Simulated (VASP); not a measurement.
# LaMg3 (Pm-3m) in VASP: further runs

LaMg3 is run at these levels: PBEsol; tasks: single point.

Everything below comes from runs of VASP 6.6.1. Logs are shortened: lines on timing, memory, paths and dates and some standing lists are left out, and cuts for length are marked.

**1. The cell of the first run**

It takes space group Pm-3m (No. 221, cubic). The conventional cell has a = 4.826 Å, b = 4.826 Å, c = 4.826 Å, α = 90.00°, β = 90.00°, γ = 90.00°. Within 4.5 Å of La (site symmetry m-3m) lie 12 Mg at 3.41 Å. Mg (site symmetry 4/mmm) has 4 La at 3.41 Å and 8 Mg at 3.41 Å within 4.5 Å.

**2. Single point, PBEsol**

Contents of INCAR:

```
SYSTEM = LaMg3
PREC     = Accurate       ! precision mode
ENCUT    = 520            ! plane-wave cutoff, eV
EDIFF    = 1E-6           ! SCF threshold, eV
ISMEAR   = 1              ! smearing method
SIGMA    = 0.1            ! smearing width, eV
LREAL    = .FALSE.        ! projectors in reciprocal space
LASPH    = .TRUE.         ! aspherical terms in the spheres
NELM     = 100            ! most SCF steps
ALGO     = Normal         ! electronic algorithm
ISIF     = 2              ! what is computed and relaxed
LWAVE    = .FALSE.        ! write WAVECAR
LCHARG   = .FALSE.        ! write CHGCAR
GGA      = PS             ! functional
NBANDS   = 16             ! bands
```

Contents of KPOINTS:

```
Automatic mesh
0
G
  5 5 5
  0 0 0
```

Contents of POSCAR:

```
LaMg3
1.0
    4.8263130000      0.0000000000      0.0000000000
    0.0000000000      4.8263130000      0.0000000000
    0.0000000000      0.0000000000      4.8263130000
La Mg
1 3
Direct
    0.0000000000      0.0000000000      0.0000000000
    0.5000000000      0.5000000000      0.0000000000
    0.5000000000      0.0000000000      0.5000000000
    0.0000000000      0.5000000000      0.5000000000
```

Potentials or basis: VASP PAW PBE potentials, release 64 (La, Mg).

Run with:

```console
$ cat potpaw_PBE.64/La/POTCAR potpaw_PBE.64/Mg/POTCAR > POTCAR
$ mpirun -np 1 vasp_std > vasp.out
```

OUTCAR:

```text
SYSTEM = LaMg3
   PREC = Accurate
   ENCUT = 520
   EDIFF = 1E-6
   ISMEAR = 1
   LREAL = .FALSE.
   LASPH = .TRUE.
   NELM = 100
   ISIF = 2
   GGA = PS

 ion  position               nearest neighbor table
   1  0.000  0.000  0.000-   2 3.41   3 3.41   4 3.41   3 3.41   4 3.41   2 3.41   4 3.41   4 3.41
                             2 3.41   3 3.41   3 3.41   2 3.41
   2  0.500  0.500  0.000-   1 3.41   3 3.41   4 3.41   3 3.41   4 3.41   1 3.41   3 3.41   3 3.41
                             1 3.41   4 3.41   4 3.41   1 3.41
   3  0.500  0.000  0.500-   1 3.41   2 3.41   4 3.41   1 3.41   2 3.41   2 3.41   4 3.41   2 3.41
                             1 3.41   4 3.41   1 3.41   4 3.41
   4  0.000  0.500  0.500-   1 3.41   2 3.41   3 3.41   1 3.41   2 3.41   1 3.41   3 3.41   1 3.41
                             2 3.41   3 3.41   2 3.41   3 3.41

  LATTYP: Found a simple cubic cell.
 ALAT       =     4.8263130000

  Lattice vectors:

 A1 = (   4.8263130000,   0.0000000000,   0.0000000000)
 A2 = (   0.0000000000,   4.8263130000,   0.0000000000)
 A3 = (   0.0000000000,   0.0000000000,   4.8263130000)

Analysis of symmetry for initial positions (statically):
=====================================================================
 Subroutine PRICEL returns:
 Original cell was already a primitive cell.

 Routine SETGRP: Setting up the symmetry group for a
 simple cubic supercell.

 Subroutine GETGRP returns: Found 48 space group operations
 (whereof 48 operations were pure point group operations)
 out of a pool of 48 trial point group operations.

The static configuration has the point symmetry O_h .

Analysis of symmetry for dynamics (positions and initial velocities):
=====================================================================
 Subroutine PRICEL returns:
 Original cell was already a primitive cell.

 Routine SETGRP: Setting up the symmetry group for a
 simple cubic supercell.

 Subroutine GETGRP returns: Found 48 space group operations
 (whereof 48 operations were pure point group operations)
 out of a pool of 48 trial point group operations.

The dynamic configuration has the point symmetry O_h .

 Subroutine INISYM returns: Found 48 space group operations
 (whereof 48 operations are pure point group operations),
 and found     1 'primitive' translations

----------------------------------------------------------------------------------------

                                     Primitive cell

  volume of cell :     112.4207

  direct lattice vectors                    reciprocal lattice vectors
     4.826313000  0.000000000  0.000000000     0.207197503  0.000000000  0.000000000
     0.000000000  4.826313000  0.000000000     0.000000000  0.207197503  0.000000000
     0.000000000  0.000000000  4.826313000     0.000000000  0.000000000  0.207197503

  length of vectors
     4.826313000  4.826313000  4.826313000     0.207197503  0.207197503  0.207197503

  position of ions in fractional coordinates (direct lattice)
     0.000000000  0.000000000  0.000000000
     0.500000000  0.500000000  0.000000000
     0.500000000  0.000000000  0.500000000
     0.000000000  0.500000000  0.500000000

  ion indices of the primitive-cell ions
   primitive index   ion index
                 1           1
                 2           2
                 3           3
                 4           4

----------------------------------------------------------------------------------------

 KPOINTS: Automatic mesh

Automatic generation of k-mesh.
 Grid dimensions read from file:
 generate k-points for:    5    5    5

 Generating k-lattice:

  Cartesian coordinates                     Fractional coordinates (reciprocal lattice)
     0.041439501  0.000000000  0.000000000     0.200000000  0.000000000  0.000000000
     0.000000000  0.041439501  0.000000000     0.000000000  0.200000000  0.000000000
     0.000000000  0.000000000  0.041439501     0.000000000  0.000000000  0.200000000

  Length of vectors
     0.041439501  0.041439501  0.041439501

  Shift w.r.t. Gamma in fractional coordinates (k-lattice)
     0.000000000  0.000000000  0.000000000

 Subroutine IBZKPT returns following result:
 ===========================================

 Found     10 irreducible k-points:

 Following reciprocal coordinates:
            Coordinates               Weight
  0.000000  0.000000  0.000000      1.000000
  0.200000  0.000000  0.000000      6.000000
  0.400000  0.000000  0.000000      6.000000
  0.200000  0.200000  0.000000     12.000000
  0.400000  0.200000  0.000000     24.000000
  0.400000  0.400000  0.000000     12.000000
  0.200000  0.200000  0.200000      8.000000
  0.400000  0.200000  0.200000     24.000000
  0.400000  0.400000  0.200000     24.000000
  0.400000  0.400000  0.400000      8.000000
   k-points           NKPTS =     10   k-points in BZ     NKDIM =     10   number of bands    NBANDS=     16
   number of dos      NEDOS =    301   number of ions     NIONS =      4
   total plane-waves  NPLWV =  46656
   dimension x,y,z NGX =    36 NGY =   36 NGZ =   36
   dimension x,y,z NGXF=    72 NGYF=   72 NGZF=   72
   ions per type =               1   3
   NGX,Y,Z   is equivalent  to a cutoff of  12.40, 12.40, 12.40 a.u.
   NGXF,Y,Z  is equivalent  to a cutoff of  24.80, 24.80, 24.80 a.u.
 SYSTEM =  LaMg3
   PREC   = accura    normal or accurate (medium, high low for compatibility)
   ISTART =      0    job   : 0-new  1-cont  2-samecut
   ICHARG =      2    charge: 1-file 2-atom 10-const
   ISPIN  =      1    spin polarized calculation?
   LNONCOLLINEAR =      F non collinear calculations
   LSORBIT =      F    spin-orbit coupling
   LASPH  =      T    aspherical Exc in radial PAW
   ENCUT  =  520.0 eV  38.22 Ry    6.18 a.u.   8.97  8.97  8.97*2*pi/ulx,y,z
   NELM   =    100;   NELMIN=  2; NELMDL= -5     # of ELM steps
   EDIFF  = 0.1E-05   stopping-criterion for ELM
   LREAL  =      F    real-space projection
   EDIFFG = 0.1E-04   stopping-criterion for IOM
   NSW    =      0    number of steps for IOM
   IBRION =     -1    ionic relax: 0-MD 1-quasi-New 2-CG
   NFREE  =      0    steps in history (QN), initial steepest desc. (CG)
   ISIF   =      2    stress and relaxation
   ISYM   =      2    0-nonsym 1-usesym 2-fastsym
   POTIM  = 0.5000    time-step for ionic-motion
   TEBEG  =    0.0;   TEEND  =   0.0 temperature during run
   PSTRESS=    0.0 pullay stress
   NELECT =      17.0000    total number of electrons
   NUPDOWN=      -1.0000    fix difference up-down
   EMIN   =  10.00;   EMAX   =-10.00  energy-range for DOS
   EFERMI =   0.00;   METHOD = LEGACY
   ISMEAR =     1;   SIGMA  =   0.10  broadening in eV -4-tet -1-fermi 0-gaus
   EFERMI_NEDOS =   21; number of points for ismear=-14 and -15
   IALGO  =     38    algorithm
   IMIX   =      4    mixing-type and parameters
     AMIX     =   0.40;   BMIX     =  1.00
     AMIX_MAG =   1.60;   BMIX_MAG =  1.00
  volume/ion in A,a.u.               =      28.11       189.66
  Fermi-wavevector in a.u.,A,eV,Ry     =   0.872186  1.648192 10.350060  0.760708
  Thomas-Fermi vector in A             =   1.991399
   LORBIT       =      0    0 simple, 1 ext, 2 COOP (PROOUT), +10 PAW based schemes
   GGA     = PS    functional components
   LHFCALC =     F    Hartree Fock is set to
   AEXX    =    0.0000 exact exchange contribution
   IVDW    =     0    specifies the selected vdW correction
   LEPSILON=     F    determine dielectric tensor
   LRPA    =     F    only Hartree local field effects (RPA)
 non-spin polarized calculation
 Methfessel and Paxton  Order N= 1 SIGMA  =   0.10
  energy-cutoff  :      520.00
  volume of cell :      112.42
 maximum number of plane-waves:      3043
 NGX is ok and might be reduce to    36
   NGX = 17   NGY = 17   NGZ = 17

 number of electron      16.9999996 magnetization

 Free energy of the ion-electron system (eV)
  ---------------------------------------------------
  ext. energy  EPLUGINS =         0.00000000
  ---------------------------------------------------
  free energy    TOTEN  =       -10.63220291 eV

  energy without entropy =      -10.63217717  energy(sigma->0) =      -10.63219433

 E-fermi :   3.7441     XC(G=0):  -8.7259

 val. band max:        3.6558004104   @ k =   0.4000   0.4000   0.2000
 cond. band min:       3.7766587472   @ k =   0.4000   0.2000   0.0000
 fundamental gap:      0.1208583369
 Fermi energy:         3.7440684425

 k-point     1 :       0.0000    0.0000    0.0000
  band No.  band energies     occupation
      1     -29.0017      2.00000
      2     -12.6821      2.00000
      3     -12.6821      2.00000
      4     -12.6821      2.00000
      5      -1.7200      2.00000
      6       2.6136      2.00000
[... 8 lines left out ...]
     15       5.5013     -0.00000
     16       5.5014     -0.00000

 k-point     2 :       0.2000    0.0000    0.0000
  band No.  band energies     occupation
      1     -29.0007      2.00000
      2     -12.7145      2.00000
      3     -12.6794      2.00000
      4     -12.6794      2.00000
      5      -1.4096      2.00000
      6       2.0682      2.00000
[... 8 lines left out ...]
     15       5.6861     -0.00000
     16       5.6863     -0.00000

 k-point     3 :       0.4000    0.0000    0.0000
  band No.  band energies     occupation
      1     -28.9991      2.00000
      2     -12.7661      2.00000
      3     -12.6752      2.00000
      4     -12.6752      2.00000
      5      -0.5466      2.00000
      6       0.7196      2.00000
[... 8 lines left out ...]
     15       5.7169     -0.00000
     16       5.7169     -0.00000
[... 96 lines left out ...]
 k-point     9 :       0.4000    0.4000    0.2000
  band No.  band energies     occupation
      1     -28.9956      2.00000
      2     -12.7506      2.00000
      3     -12.7495      2.00000
      4     -12.6973      2.00000
      5       0.4282      2.00000
      6       1.6027      2.00000
[... 8 lines left out ...]
     15       5.6833     -0.00000
     16       5.6845     -0.00000

 k-point    10 :       0.4000    0.4000    0.4000
  band No.  band energies     occupation
      1     -28.9942      2.00000
      2     -12.7441      2.00000
      3     -12.7425      2.00000
      4     -12.7425      2.00000
      5       0.9360      2.00000
      6       1.6694      2.00000
[... 8 lines left out ...]
     15       5.7026     -0.00000
     16       5.7086     -0.00000

------------------------ aborting loop because EDIFF is reached ----------------------------------------

  FORCE on cell =-STRESS in cart. coord.  units (eV):
  Direction    XX          YY          ZZ          XY          YZ          ZX
  --------------------------------------------------------------------------------------
  -------------------------------------------------------------------------------------
  Total       -0.8091832     -0.8091832     -0.8091832      0.0000000      0.0000000      0.0000000
  in kB      -11.5321687    -11.5321687    -11.5321687      0.0000000      0.0000000      0.0000000
  external PRESSURE =     -11.5321687 kB  Pullay stress =       0.0000000 kB

 VOLUME and BASIS-vectors are now :
 -----------------------------------------------------------------------------
  energy-cutoff  :      520.00
  volume of cell :      112.42
      direct lattice vectors                 reciprocal lattice vectors
     4.826313000  0.000000000  0.000000000     0.207197503  0.000000000  0.000000000
     0.000000000  4.826313000  0.000000000     0.000000000  0.207197503  0.000000000
     0.000000000  0.000000000  4.826313000     0.000000000  0.000000000  0.207197503

 POSITION                                       TOTAL-FORCE (eV/Angst)
 -----------------------------------------------------------------------------------
      0.00000      0.00000      0.00000         0.000000      0.000000      0.000000
      2.41316      2.41316      0.00000         0.000000      0.000000      0.000000
      2.41316      0.00000      2.41316         0.000000      0.000000      0.000000
      0.00000      2.41316      2.41316         0.000000      0.000000      0.000000
 -----------------------------------------------------------------------------------
    total drift:                               -0.000000     -0.000000     -0.000000

  FREE ENERGIE OF THE ION-ELECTRON SYSTEM (eV)
  ---------------------------------------------------
  free  energy   TOTEN  =       -10.6322029117 eV

  energy  without entropy=      -10.6321771741  energy(sigma->0) =      -10.63219433
```

Wall time 37 s (1 thread of AMD EPYC 7R13, shared host); peak memory 0.19 GiB.

What came out:

```
Free energy : -10.6322 eV
Pressure    : -1.2 GPa
```

Caveat: the PAW data sets were made with another functional, which shifts forces and pressure a little; spin-orbit coupling is left out, which moves the levels of the heavy elements.

**3. Single point, PBEsol**

This run uses another cell than the first one, of 28.81 Å³/atom, 1.025 times its volume.

Contents of INCAR:

```
PREC = Accurate ; ENCUT = 520
EDIFF = 1E-6 ; ISMEAR = 1
SIGMA = 0.1 ; LREAL = F
LASPH = T ; NELM = 100
ALGO = Normal ; ISIF = 2
LWAVE = F ; LCHARG = T
GGA = PS ; LELF = T
LVHAR = T ; NBANDS = 16
```

Contents of KPOINTS:

```
regular mesh
0
Gamma
  5 5 5
```

Contents of POSCAR:

```
LaMg3
1.0
    4.8662016932      0.0000000000      0.0000000000
    0.0000000000      4.8662016932      0.0000000000
    0.0000000000      0.0000000000      4.8662016932
La Mg
1 3
Direct
    0.0000000000      0.0000000000      0.0000000000
    0.5000000000      0.5000000000      0.0000000000
    0.5000000000      0.0000000000      0.5000000000
    0.0000000000      0.5000000000      0.5000000000
```

Potentials or basis: VASP PAW PBE potentials, release 64 (La, Mg).

Run with:

```console
$ cat potpaw_PBE.64/La/POTCAR potpaw_PBE.64/Mg/POTCAR > POTCAR
$ mpirun -np 1 vasp_std > vasp.out
```

It took 57 s on 1 thread of AMD EPYC 7R13, shared host; peak memory 0.19 GiB.

Results (log left out):

* Free energy: -10.6055 eV
* Pressure: -1.9 GPa

Levels at points of the mesh, in eV from the Fermi level:
| k point | band 6 | band 7 | band 8 | band 9 | band 10 | band 11 |
| --- | --- | --- | --- | --- | --- | --- |
| (0.00, 0.00, 0.00) | -1.10 | -1.10 | 0.64 | 0.64 | 0.64 | 1.67 |

Caveat: the PAW data sets were made with another functional, which shifts forces and pressure a little; spin-orbit coupling is left out, which moves the levels of the heavy elements.
